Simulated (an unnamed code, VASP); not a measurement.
# Cross-check of MgTe between VASP and the unnamed code, part 2 of 2

One calculation is typed for both programs; each brings its own data sets and cutoff. How far apart do they land? The cell is taken from a series of VASP runs on this material, whose earlier steps may have relaxed, scaled or displaced it; both programs get it as it stands.

VASP 6.6.1 and the unnamed code.

So far. Step 2 (VASP: band structure, LDA, spin-orbit coupling): The run ends at a pressure of -2.46 GPa.

## Step 4: Comparison

Known differences besides the potentials themselves: spin-orbit coupling enters by fully relativistic files in the unnamed code and inside the spheres in VASP; the two LDA forms differ slightly; the data sets hold 26 valence electrons in the unnamed code (fully relativistic PAW (standard-fr) files) and 8 in VASP; the cutoff is 420 eV in the unnamed code and 400 eV in VASP; VASP's log shows a relativistic correction to its local exchange, the unnamed code's none. Total energies have different zeros and are not compared.

The two programs side by side:

```
                     quantity  unnamed  VASP  difference
               pressure (GPa)   -2.33  -2.46       +0.13
gap over the path points (eV)   0.066  0.053      +0.013
```

Levels at points of the path, from each program's valence-band top (eV; 6 filled, then empty):

```
k (reciprocal lattice)                                                            unnamed                                                               VASP
     0.000 0.000 0.000      -0.94 -0.94 0.00 0.00 0.00 0.00 1.72 1.72 5.75 5.75 5.75 5.75      -0.90 -0.90 0.00 0.00 0.00 0.00 1.75 1.75 5.68 5.68 5.68 5.68
     0.167 0.000 0.167  -2.10 -2.10 -1.09 -1.09 -0.64 -0.64 3.30 3.30 4.47 4.47 4.95 4.95  -2.08 -2.08 -1.08 -1.08 -0.64 -0.64 3.31 3.31 4.44 4.44 4.93 4.93
     0.333 0.000 0.333  -3.72 -3.72 -1.98 -1.98 -1.54 -1.54 1.09 1.09 3.24 3.24 7.75 7.75  -3.71 -3.71 -1.97 -1.97 -1.55 -1.55 1.08 1.08 3.21 3.21 7.76 7.76
     0.500 0.000 0.500  -4.41 -4.41 -2.32 -2.32 -1.89 -1.89 0.07 0.07 2.81 2.81 9.31 9.31  -4.42 -4.42 -2.31 -2.31 -1.90 -1.90 0.05 0.05 2.78 2.78 9.35 9.35
     0.500 0.083 0.583  -4.32 -4.32 -2.58 -2.58 -2.21 -2.21 0.68 0.68 3.29 3.29 7.99 7.99  -4.32 -4.32 -2.58 -2.58 -2.22 -2.22 0.67 0.67 3.26 3.26 7.95 7.95
     0.500 0.183 0.683  -3.98 -3.98 -3.12 -3.12 -2.83 -2.83 2.20 2.20 4.79 4.79 5.76 5.76  -3.98 -3.98 -3.12 -3.12 -2.84 -2.84 2.19 2.19 4.76 4.76 5.73 5.73
     0.500 0.250 0.750  -3.77 -3.77 -3.35 -3.35 -2.99 -2.99 2.88 2.88 4.93 4.93 6.06 6.06  -3.77 -3.77 -3.37 -3.37 -3.00 -3.00 2.88 2.88 4.91 4.91 6.03 6.03
     0.450 0.300 0.750  -3.91 -3.91 -3.48 -3.48 -2.51 -2.51 2.36 2.36 5.14 5.14 5.64 5.64  -3.91 -3.91 -3.49 -3.49 -2.52 -2.52 2.35 2.35 5.12 5.12 5.60 5.60
     0.408 0.342 0.750  -4.01 -4.01 -3.59 -3.59 -1.93 -1.93 1.64 1.64 4.97 4.97 6.36 6.36  -4.01 -4.01 -3.60 -3.60 -1.93 -1.93 1.62 1.62 4.94 4.94 6.32 6.32
     0.350 0.350 0.700  -4.07 -4.07 -3.67 -3.67 -1.57 -1.57 1.68 1.68 5.59 5.59 6.30 6.30  -4.07 -4.07 -3.68 -3.68 -1.57 -1.57 1.66 1.66 5.57 5.57 6.25 6.25
```

Among the levels compared at these points, filled levels agree within 37 meV and empty ones within 64 meV.

## Step 5: Further runs

Further runs change the set-up of one program: the unnamed code's method, potentials or start, or VASP's data sets, cutoff or form of LDA. The table gives the unnamed code less VASP for each quantity, since a change that brings one quantity closer may part another.

```
                              run  pressure (GPa)  gap over the path points (eV)
                         as above            0.13                          0.013
The unnamed code's all-electron LAPW method            0.15                          0.012
```

The further unnamed-code run took 37 s on 2 threads of Arm Neoverse V1, shared host.

## Step 6: VASP: single point, LDA, spin-orbit coupling

A single point gives forces, pressure and levels at one fixed geometry, so differences don't come from the geometry; what else differs is listed under the comparison.

Input file INCAR:

```
SYSTEM = MgTe
PREC = Accurate
ENCUT = 400
EDIFF = 1E-08
NELM = 100
ISMEAR = 0
SIGMA = 0.02
LREAL = .FALSE.
ALGO = Normal
GGA = CA
LNONCOLLINEAR = .TRUE.
MAGMOM = 0 0 0 0 0 0
NBANDS = 20
GGA_COMPAT = .FALSE.
LASPH = .TRUE.
LSORBIT = .TRUE.
LORBIT = 11
LWAVE = .FALSE.
LCHARG = .FALSE.
KPAR = 4
```

Input file POSCAR:

```
MgTe
1.0
    0.0000000000      2.9723950000      2.9723950000
    2.9723950000      0.0000000000      2.9723950000
    2.9723950000      2.9723950000      0.0000000000
Mg Te
1 1
Direct
    0.0000000000      0.0000000000      0.0000000000
    0.5000000000      0.5000000000      0.5000000000
```

Input file KPOINTS:

```
Automatic mesh
0
Gamma
8 8 8
0 0 0
```

Input file KPOINTS_OPT:

```
points round the band edges
26
Reciprocal
  0.0000000000   0.0000000000   0.0000000000 1
  0.5000000000   0.5000000000   0.0000000000 1
 -0.0000000000  -0.0037845709  -0.0037845709 1
  0.0000000000   0.0037845709   0.0037845709 1
 -0.0037845709   0.0000000000  -0.0037845709 1
  0.0037845709   0.0000000000   0.0037845709 1
 -0.0037845709  -0.0037845709   0.0000000000 1
  0.0037845709   0.0037845709   0.0000000000 1
 -0.0000000000  -0.0141921407  -0.0141921407 1
  0.0000000000   0.0141921407   0.0141921407 1
 -0.0141921407   0.0000000000  -0.0141921407 1
  0.0141921407   0.0000000000   0.0141921407 1
 -0.0141921407  -0.0141921407   0.0000000000 1
  0.0141921407   0.0141921407   0.0000000000 1
  0.5000000000   0.4962154291  -0.0037845709 1
  0.5000000000   0.5037845709   0.0037845709 1
  0.4962154291   0.5000000000  -0.0037845709 1
  0.5037845709   0.5000000000   0.0037845709 1
  0.4962154291   0.4962154291   0.0000000000 1
  0.5037845709   0.5037845709   0.0000000000 1
  0.5000000000   0.4858078593  -0.0141921407 1
  0.5000000000   0.5141921407   0.0141921407 1
  0.4858078593   0.5000000000  -0.0141921407 1
  0.5141921407   0.5000000000   0.0141921407 1
  0.4858078593   0.4858078593   0.0000000000 1
  0.5141921407   0.5141921407   0.0000000000 1
```

The projector-augmented-wave data sets are Mg and Te (LDA family, release 64).

Command:

```
$ mpirun -np 4 vasp_ncl
```

Numbers of over 12 decimals in the logs are rounded to 6 here.

The program printed:

```text
[... set-up lines as in an earlier step ...]
 entering main loop
       N       E                     dE             d eps       ncg     rms          rms(c)
[... 10 cycles as in an earlier step ...]
DAV:  11    -0.740402839189E+01    0.22476E-05   -0.16469E-06  1460   0.931E-03    0.308E-02
DAV:  12    -0.740402593475E+01    0.24571E-05   -0.15591E-06  1320   0.746E-03    0.576E-03
DAV:  13    -0.740402606874E+01   -0.13398E-06   -0.36784E-08  1464   0.120E-03    0.629E-04
DAV:  14    -0.740402608946E+01   -0.20721E-07   -0.16797E-09   812   0.319E-04    0.413E-04
DAV:  15    -0.740402607828E+01    0.11179E-07   -0.56346E-10   736   0.148E-04    0.868E-05
DAV:  16    -0.740402607830E+01   -0.18758E-10   -0.11840E-10   744   0.688E-05
   1 F= -.74040261E+01 E0= -.74040170E+01  d E =-.182168E-04  mag=     0.0000     0.0000     0.0000
 Start KPOINTS_OPT (optional k-point list driver)
k-point batch [1-26\26]
       N       E                     dE             ncg
DAV:   1     0.897498852913E+03   -0.21396E+04     1040
DAV:   2     0.206058958256E+03   -0.69144E+03     1340
DAV:   3     0.165921049653E+03   -0.40138E+02     1416
DAV:   4     0.165359873733E+03   -0.56118E+00     1400
DAV:   5     0.165352049682E+03   -0.78241E-02     1356
DAV:   6     0.165351733753E+03   -0.31593E-03     1380
DAV:   7     0.165351728669E+03   -0.50838E-05     1348
DAV:   8     0.165351728434E+03   -0.23470E-06     1188
DAV:   9     0.165351728427E+03   -0.66258E-08      924
```

OUTCAR, selected parts (step 6):

```text
  Total       -0.8070461     -0.8070461     -0.8070461     -0.0000000      0.0000000      0.0000000
  in kB      -24.6183746    -24.6183746    -24.6183746     -0.0000000      0.0000000      0.0000000
  external PRESSURE =     -24.6183746 kB  Pullay stress =       0.0000000 kB

 POSITION                                       TOTAL-FORCE (eV/Angst)
 -----------------------------------------------------------------------------------
      0.00000      0.00000      0.00000        -0.000000      0.000000     -0.000000
      2.97240      2.97240      2.97240         0.000000     -0.000000      0.000000
 -----------------------------------------------------------------------------------
    total drift:                                0.000000      0.000000      0.000000

  FREE ENERGIE OF THE ION-ELECTRON SYSTEM (eV)
  ---------------------------------------------------
  free  energy   TOTEN  =        -7.4040260783 eV

  energy  without entropy=       -7.4040078615  energy(sigma->0) =       -7.40401697

 magnetization (x)
# of ion       s       p       d       tot
------------------------------------------
    1        0.000   0.000   0.000   0.000
    2       -0.000   0.000   0.000  -0.000
--------------------------------------------------
tot         -0.000   0.000   0.000  -0.000

 magnetization (y)
# of ion       s       p       d       tot
------------------------------------------
    1       -0.000   0.000   0.000  -0.000
    2       -0.000  -0.000   0.000  -0.000
--------------------------------------------------
tot         -0.000  -0.000   0.000  -0.000

 magnetization (z)
# of ion       s       p       d       tot
------------------------------------------
    1        0.000   0.000   0.000   0.000
    2       -0.000   0.000   0.000  -0.000
--------------------------------------------------
tot          0.000   0.000   0.000   0.000

[... 2 parts as in an earlier step ...]

[... 1 further part left out ...]
[key lines of the parts left out:]
E-fermi :   4.7310
```

The run ends at a pressure of -2.46 GPa.

## Step 7: unnamed code: single point, LDA, spin-orbit coupling

The same cell, functional (in two slightly different forms), mesh and smearing now go to the unnamed code, which takes its cutoff from its data sets.

The cell is taken from a series of VASP runs on this material, whose earlier steps may have relaxed, scaled or displaced it; both programs get it as it stands.

Input file input.yaml:

```yaml
crystal:
  lattice:
    - [0.0, 2.972395, 2.972395]
    - [2.972395, 0.0, 2.972395]
    - [2.972395, 2.972395, 0.0]
  atoms:
    - { symbol: Mg, position: [0.0, 0.0, 0.0] }
    - { symbol: Te, position: [0.5, 0.5, 0.5] }
hamiltonian:
  xc: lda
  pseudopotentials: { kind: paw_fr }
magnetization:
  noncollinear: true
  spin_orbit: true
kpoints:
  mp_grid: { grid: [8, 8, 8] }
scf:
  occupations: { method: gaussian, width: 0.02 }
  n_extra_bands: 8
output:
  forces: true
  stress: true
  eigenvalues: true
```

Command:

```
$ dft run input.yaml --threads 2 --pin off --max-ram 4608MiB --backend cpu --events-out ev --progress --plain --runs-dir out
```

The program printed:

```text
[...]
Crystal: 2 atoms, lattice volume = 52.523 Å³
Basis set: ecut = 420 eV, 965 PW (Γ)
Bands: 34, of which v1, the nominal top of the filled ones, is band 26 counted from 1 (25 counted from 0)
Symmetry: 48 space group operations + 48 with time reversal
[...]
k-points: 29 of 512
[...]
k-point 1: bands = [... 22 lower, 7.1278, 7.1278, 7.6254, 7.6254, 10.3661, 10.3661, 13.2650, 13.2650, ... 4 higher]
  k-point 2: bands = [... 22 lower, 6.8507, 6.8507, 7.4271, 7.4271, 10.7800, 10.7800, 12.7881, 12.7881, ... 4 higher]
  k-point 28: bands = [... 22 lower, 4.3654, 4.3654, 4.7324, 4.7324, 10.6032, 10.6032, 12.6546, 12.6546, ... 4 higher]
[key lines of the parts left out:]
SCF converged after 7 iterations
Magnetization: |M| = 0.0000 μB,  M = (+0.0000, +0.0000, +0.0000) μB
Free energy (F): -8733.111266 eV
Fermi energy:    7.751634 eV
P = ⅓ Tr σ = -2.3344 GPa (-23.344 kbar)
```

Wall time 4.1 s (2 threads of Arm Neoverse V1, shared host); peak memory 0.44 GiB; 7.8 s of CPU time.

The run ends at a pressure of -2.33 GPa.

## Step 8: Side by side

Compared:

```
              quantity  unnamed  VASP  difference
        pressure (GPa)   -2.33  -2.46       +0.13
gap on the k mesh (eV)   0.066  0.053      +0.013
```

A gap on the mesh is an upper bound, since the band edges may lie between its points.

## Step 9: Outcome

```yaml
difference_in_gap_over_the_path_points_band_structure_lda_spin_orbit_coupling: 0.013 eV
difference_in_gap_on_the_k_mesh_single_point_lda_spin_orbit_coupling: 0.013 eV
```

In words: The difference in gap on the k mesh is 0.013 eV (single point, LDA, spin-orbit coupling), within the 0.08 eV picked in this series as the mark of a large difference. For band structure, LDA, spin-orbit coupling, no further run moves any of the tabulated differences by more than a quarter of its size. 3 further runs of this series are not shown here. How closely two codes agree says nothing of how well the functional describes the real material.

[Lines on the potential files, build, host, timing and source positions are cut from VASP's logs without a mark.]

[Logs are printed without paths, hosts, clocks, repeated set-up lines and the standing remarks that a program may print on its own settings, such as how far it seeks lower states.]

[Hosts, paths, dates, database ids (printed as entryN), source tags and the programs' standing remarks are cut or masked in the printed files.]
